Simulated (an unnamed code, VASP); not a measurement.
# MoP: VASP beside the unnamed code

Aim: how closely do two programs agree when they are given the same cell, functional and k mesh? The structure shown comes from an earlier run, which isn't shown and may have moved the atoms alone.

Method: plane waves, with VASP 6.6.1 beside it; LDA, in the unnamed code.

## Step 1: Set-up

The structure is hexagonal, space group P-6m2 (No. 187). Conventional cell: a = 3.195 Å, b = 3.195 Å, c = 3.158 Å, α = 90.00°, β = 90.00°, γ = 120.00°. Nearest to Mo lie 6 P at 2.43 Å. Nearest to P lie 6 Mo at 2.43 Å. Farther neighbours are not listed.

## Step 2: unnamed code: elastic constants, LDA

The unnamed code runs on its default PAW (the set named soft_2) files.

Elastic constants are differences of stresses under small strains, so they test the stress and the mesh.

The input, input.yaml:

```yaml
crystal:
  lattice:
    - [3.1945777795, 0.0, 0.0]
    - [-1.5972888897, 2.7665855114, 0.0]
    - [0.0, 0.0, 3.1575379226]
  atoms:
    - { symbol: Mo, position: [0.0, 0.0, 0.0] }
    - { symbol: P, position: [0.3333333333, 0.6666666667, 0.5] }
kpoints:
  mp_grid: { grid: [9, 9, 8] }
hamiltonian:
  xc: lda
scf:
  occupations: { method: gaussian, width: 0.1 }
output:
  forces: true
  stress: true
  eigenvalues: true
basis:
  ecutwfc: 260.0
elastic:
  mode: relaxed_ion
  amplitude: 0.01
```

Command:

```console
dft run input.yaml --threads 4 --pin off --max-ram 14336MiB --backend cpu --events-out ev --progress --plain --runs-dir out
```

Numbers of over 12 decimals in the logs are rounded to 6 here.

Output:

```text
Warning: basis.ecutwfc = 260 eV is below the records' recommended 420 eV, and the density's cutoff is lower with it unless basis.ecutrho_ratio is high enough to keep the records' density cutoff: compare with a run at a higher cutoff
Engine: dft, aarch64-unknown-linux-gnu
Pseudopotentials: kind: paw
Pseudopotential: Mo, paw, valence charge 14, recommended cutoff 420 eV (normal), Mo.paw
Pseudopotential: P, paw, valence charge 5, recommended cutoff 420 eV (normal), P.paw
Functional definition: SPW92
  exchange = slater_x
  correlation = pw_c
Crystal: 2 atoms, lattice volume = 27.907 Å³
Basis set: ecut = 260 eV, 255 PW (Γ)
Bands: 14, of which v1, the nominal top of the filled ones, is band 10 counted from 1 (9 counted from 0)
Symmetry: 12 space group operations
Space group: P-6m2 (ITA 187), of the structure as read, at distance tolerance 3.0e-5 Å
k-points: 60 of 648 (time reversal used)
Non-local potential: Mo, projectors of the file, l = 0: 3, l = 1: 2, l = 2: 2, l = 3: 1
Non-local potential: P, projectors of the file, l = 0: 2, l = 1: 2, l = 2: 2
PAW form: soft (Blöchl's): semilocal exchange-correlation on the pseudo side does not see the compensation charge
PAW frozen core: Mo, regenerated for the run's functional, and the local potential with it (the file was generated under x = pbe(κ = 0.804, μ = 0.219515), c = pbe(β = 0.066725))
PAW frozen core: P, regenerated for the run's functional, and the local potential with it (the file was generated under x = pbe(κ = 0.804, μ = 0.219515), c = pbe(β = 0.066725))
PAW one-centre angular grid: Mo, 590 points (default); XC on 64 Gauss nodes
PAW one-centre angular grid: P, 110 points (default); XC on 64 Gauss nodes
Initial density: superposition of atomic densities (neutral atoms: chi_scale 0, normalization atom), corrected by the library's trained network
Initial wavefunctions: pseudopotential atomic-orbital guess
Functional: x = slater, c = lda
SCF iter   1: F=—  HF=-5569.816932 eV  |F-HF|=—  |Δ(HF+E_count)|=         —  Δρ=1.28e-2  dr2=2.01e-2  ethr=1.77e-3  ⟨swp⟩=5.0  Hψ=4705  notcnv=0
preconditioner: auto → none  [metal: Δε(μ)=0.022 eV  Ē_g=9.030 eV  σ=0.100 eV  W_gap=0.12  n_scr=8 (ndim 8)  ℏωp=23.3 eV  f_vac=0.000  D(μ)=1.10/eV (n_scr^D=8)  sad-step TF]
SCF iter   2: F=—  HF=-5569.812479 eV  |F-HF|=—  |Δ(HF+E_count)|=   4.45e-3  Δρ=6.70e-3  dr2=5.61e-3  ethr=1.06e-4  ⟨swp⟩=1.0  Hψ=1320  notcnv=0
SCF iter   3: F=—  HF=-5569.811446 eV  |F-HF|=—  |Δ(HF+E_count)|=   1.03e-3  Δρ=4.10e-4  dr2=2.85e-5  ethr=2.95e-5  ⟨swp⟩=2.0  Hψ=1378  notcnv=0
SCF iter   4: F=—  HF=-5569.811442 eV  |F-HF|=—  |Δ(HF+E_count)|=   4.08e-6  Δρ=1.23e-4  dr2=3.22e-6  ethr=1.50e-7  ⟨swp⟩=2.2  Hψ=1363  notcnv=0
SCF iter   5: F=—  HF=-5569.811442 eV  |F-HF|=—  |Δ(HF+E_count)|=   7.86e-7  Δρ=1.47e-5  dr2=1.88e-8  ethr=1.69e-8  ⟨swp⟩=2.6  Hψ=1371  notcnv=0
SCF iter   6: F=—  HF=-5569.811442 eV  |F-HF|=—  |Δ(HF+E_count)|=   6.86e-7  Δρ=2.30e-6  dr2=8.01e-10  ethr=9.91e-11  ⟨swp⟩=2.0  Hψ=1396  notcnv=0
SCF iter   7: F=—  HF=-5569.811442 eV  |F-HF|=—  |Δ(HF+E_count)|=  1.50e-10  Δρ=3.41e-7  dr2=1.05e-11  ethr=4.22e-12  ⟨swp⟩=3.0  Hψ=1436  notcnv=0
SCF iter   8: F=-5569.811442 eV  HF=-5569.811442 eV  |F-HF|=1.82e-12  |Δ(HF+E_count)|=  6.37e-12  Δρ=1.59e-8  dr2=3.56e-14  ethr=1.00e-12  ⟨swp⟩=4.3  Hψ=3416  notcnv=0
the search or the solves at the SCF's close seem to have found levels that the self-consistency loop had missed (the run counts 1). By its estimate they hold under 1e-12 electrons; where the run keeps them, the occupations were computed again with them
SCF 1 converged in 8 iterations: F = -5569.811442 eV  dr2 = 3.56e-14
  greatest PAW one-centre occupation: 0.999 electrons in one spin orbital (limit 2), on the Mo atom at site 0 (counted from 0), in its partial waves of l = 0
Crystal: 2 atoms, lattice volume = 27.348 Å³
Basis set: ecut = 260 eV, 243 PW (Γ)
Symmetry: 4 space group operations
k-points: 125 of 648 (time reversal used)
Initial density: handed on by an earlier stage of this run
Initial wavefunctions: pseudopotential atomic-orbital guess (no wavefunctions were taken with the density)
iter 1 solved again at ethr=1.80e-3 eV; its pass at ethr=3.10e-3 eV (dr2=3.42e-1 eV) is discarded
SCF iter   1: F=—  HF=-5569.927994 eV  |F-HF|=—  |Δ(HF+E_count)|=         —  Δρ=3.76e-2  dr2=3.43e-1  ethr=1.80e-3  ⟨swp⟩=1.0  Hψ=12444  notcnv=0
preconditioner: auto → none  [metal: Δε(μ)=0.022 eV  Ē_g=9.251 eV  σ=0.100 eV  W_gap=0.12  n_scr=8 (ndim 8)  ℏωp=23.5 eV  f_vac=0.000  D(μ)=0.96/eV (n_scr^D=8)]
[...]
SCF 39 converged in 9 iterations: F = -5569.803348 eV  dr2 = 1.32e-20
relax step   3: F+E_penalty+E_count = -5569.80334783 eV  Δ(F+E_penalty+E_count) = -8.389e-9 eV  max|allowed force component| = 6.876e-7 eV/Å  Δτ_max = 0.0000 Å  (9 SCF iters, accepted)
[...]
SCF iter   1: F=—  HF=-5569.803348 eV  |F-HF|=—  |Δ(HF+E_count)|=         —  Δρ=4.82e-11  dr2=4.57e-19  ethr=1.00e-12  ⟨swp⟩=2.6  Hψ=15707  notcnv=0
iter 2 did not close the SCF: its close was put off for the readings that it lacked (scf_convergence_deferred on its scf_iter line)
[...]
iter 5 did not close the SCF: its close was put off for the readings that it lacked (scf_convergence_deferred on its scf_iter line)
SCF iter   5: F=-5569.803348 eV  HF=-5569.803348 eV  |F-HF|=0.00e0  |Δ(HF+E_count)|=    0.00e0  Δρ=8.64e-12  dr2=1.42e-20  ethr=5.26e-16 (applied; sched 1.00e-12)  ⟨swp⟩=1.0  Hψ=2590  notcnv=0
SCF iter   6: F=-5569.803348 eV  HF=-5569.803348 eV  |F-HF|=9.09e-13  |Δ(HF+E_count)|=  9.09e-13  Δρ=6.39e-12  dr2=7.80e-21  ethr=1.00e-12  ⟨swp⟩=1.0  Hψ=5920  notcnv=0
SCF 40 converged in 6 iterations: F = -5569.803348 eV  dr2 = 7.80e-21
SCF converged after 8 iterations
Free energy (F): -5569.811442 eV
Harris-Foulkes:  -5569.811442 eV  (|F-HF|=1.82e-12)
Internal energy: -5569.805924 eV  (E = F + TS)
E sigma→0 (E₀):  -5569.808683 eV
Entropy (-TS):   -0.005518 eV (-2.759 meV/atom)
Fermi energy:    17.611666 eV
--- Per-component energies (eV) ---
  E_band       = -57.121750
  E_kinetic    = 520.438825
  E_local      = -1010.163639  (includes V_loc(G=0)·N_el)
  E_nonlocal   = 181.799026
  E_hartree    = 350.407685
  E_xc         = -247.106423
  E_vxc        = -294.148770  (∫ρ·V_xc dr)
  E_paw        = -3629.558034  (= ΣΔE_a)
  E_vpaw       = -155.862802  (= ΣTr[D̂ρ^β])
  E_aug_tail   = 0.000244  (compensation charges beyond the density's cutoff)
  E_ewald      = -1736.213777
  E_core_change = 0.590168  (= ΣΔE_core)
  E_smearing   = -0.005518  (= −TS)
  E_closure    = 0.000000  (closes the sum)
  Σ components = -5569.811442   (vs F -5569.811442, Δ=0.00e0)
--- Forces (eV/Å), atoms counted from 1 ---
  atom   1  Mo     0.00000000    -0.00000000     0.00000000
  atom   2  P      0.00000000    -0.00000000     0.00000000
  max |Σ_I F_I| component: 2.41e-16 eV/Å
--- Stress (GPa, compression-positive) ---
       -0.030346      -0.000000       0.000000
       -0.000000      -0.030346       0.000000
        0.000000       0.000000      -0.001744
  P = ⅓ Tr σ = -0.0208 GPa (-0.208 kbar)
--- Band table (eV; the first three rows and the last of 60) ---
  k-point 0: bands = [... 6 lower, 14.1881, 14.1881, 16.9603, 17.9273, 17.9273, 21.8519, 21.8519, 23.2662]
  k-point 1: bands = [... 6 lower, 14.3106, 14.3106, 16.8627, 17.3194, 17.3194, 22.2658, 22.2658, 23.4538]
  k-point 2: bands = [... 6 lower, 14.6094, 14.6094, 16.3266, 16.3266, 17.2887, 21.9878, 21.9878, 23.9838]
  k-point 59: bands = [... 6 lower, 11.8113, 14.3861, 16.2261, 19.1687, 21.1122, 21.9309, 21.9794, 22.7524]
--- Elastic constants: 3 strain directions × 4 members + reference (group order 12) ---
  dense FFT box of the reference and of every strained cell: 18×18×18
  strains applied: 11, 33, 23; error gains: componentwise 1.00 (the most a stress slope's error grows in a printed constant), spectral 1.41 (1 for all six strains in a standard setting)
  C = ∂σ_k/∂η_j (tension-positive GPa; Voigt order 11 22 33 23 13 12):
       347.035    124.890    164.134      0.000      0.000      0.000
       124.890    347.035    164.134      0.000      0.000     -0.000
       165.010    165.010    516.199      0.000      0.000      0.000
         0.000      0.000      0.000    181.533     -0.000      0.000
         0.000      0.000      0.000      0.000    181.533      0.000
         0.000     -0.000     -0.000      0.000      0.000    111.072
  reference stress σ⁰ (GPa):      0.030      0.030      0.002     -0.000     -0.000      0.000
  C* (energy form; C + prestress term) asymmetry max|C*_kj − C*_jk| = 8.480e-1 GPa — a small one proves nothing (zero by symmetry where the batch's group is 432, −43m or m−3m); a large one is finite-difference/SCF noise where every solve meets its electron count
  moduli (Voigt/Reuss/Hill, GPa): K = 235.37/223.91/229.64   G = 145.24/137.07/141.16   E = 351.46   ν = 0.245
  mechanically stable: yes (min eigenvalue of sym C = 111.07 GPa)
  strain η (Voigt 11):  stress-route row diagonal C_11 = 347.03 GPa, energy-path curvature d²(F+E_count+ΔE)/dδ²/Ω₀ = 341.01 GPa
    cells at ±δ against ±2δ: C11 348.62 and 353.39 GPa, apart by 1.37 % of the column's largest entry
         δ    σ_11 (GPa)             F (eV)   n_scf  n_hpsi   n_pw
    -2.000e-2      -7.4809       -5569.7972261       6   22575    270   relax 5 steps, max|allowed force component| 3.07e-9 eV/Å
    -1.000e-2      -3.5643       -5569.8049764       6   22650    272   relax 3 steps, max|allowed force component| 5.13e-6 eV/Å
     1.000e-2       3.4082       -5569.8095169       6   22619    280   relax 3 steps, max|allowed force component| 4.29e-6 eV/Å
     2.000e-2       6.6546       -5569.7964447       6   22667    284   relax 3 steps, max|allowed force component| 6.60e-6 eV/Å
  strain η (Voigt 33):  stress-route row diagonal C_33 = 516.20 GPa, energy-path curvature d²(F+E_count+ΔE)/dδ²/Ω₀ = 494.59 GPa
    cells at ±δ against ±2δ: C33 514.96 and 511.24 GPa, apart by 0.72 % of the column's largest entry
         δ    σ_33 (GPa)             F (eV)   n_scf  n_hpsi   n_pw
    -2.000e-2     -10.8814       -5569.7889793       8   15072    272   relax 0 steps, max|allowed force component| 4.63e-17 eV/Å
    -1.000e-2      -5.3859       -5569.8006577       6   17073    272   relax 0 steps, max|allowed force component| 4.63e-17 eV/Å
     1.000e-2       4.9133       -5569.8077077       6   16712    284   relax 0 steps, max|allowed force component| 9.25e-18 eV/Å
     2.000e-2       9.5681       -5569.7934833       7   14296    284   relax 0 steps, max|allowed force component| 3.70e-17 eV/Å
  strain η (Voigt 23):  stress-route row diagonal C_44 = 181.53 GPa, energy-path curvature d²(F+E_count+ΔE)/dδ²/Ω₀ = 180.87 GPa
    cells at ±δ against ±2δ: C44 182.26 and 184.45 GPa, apart by 1.21 % of the column's largest entry
         δ    σ_23 (GPa)             F (eV)   n_scf  n_hpsi   n_pw
    -2.000e-2      -3.6891       -5569.8033478       6   33326    274   relax 4 steps, max|allowed force component| 2.97e-5 eV/Å
    -1.000e-2      -1.8226       -5569.8075906       6   33311    272   relax 3 steps, max|allowed force component| 2.97e-7 eV/Å
     1.000e-2       1.8226       -5569.8075906       6   33318    272   relax 3 steps, max|allowed force component| 4.16e-6 eV/Å
     2.000e-2       3.6891       -5569.8033478       6   33337    274   relax 3 steps, max|allowed force component| 6.88e-7 eV/Å
```

Run time: 30 s. Hardware: 4 threads of Arm Neoverse V1, shared host; peak memory 0.35 GiB.

[end of part 1 of 2]

[Lines on the potential files, build, host, timing and source positions are cut from VASP's logs without a mark.]

[Logs are printed without paths, hosts, clocks, repeated set-up lines and the standing remarks that a program may print on its own settings, such as how far it seeks lower states.]

[Hosts, paths, dates, database ids (printed as entryN), source tags and the programs' standing remarks are cut or masked in the printed files.]

[VASP runs that did not converge can be left out without a line of their own.]
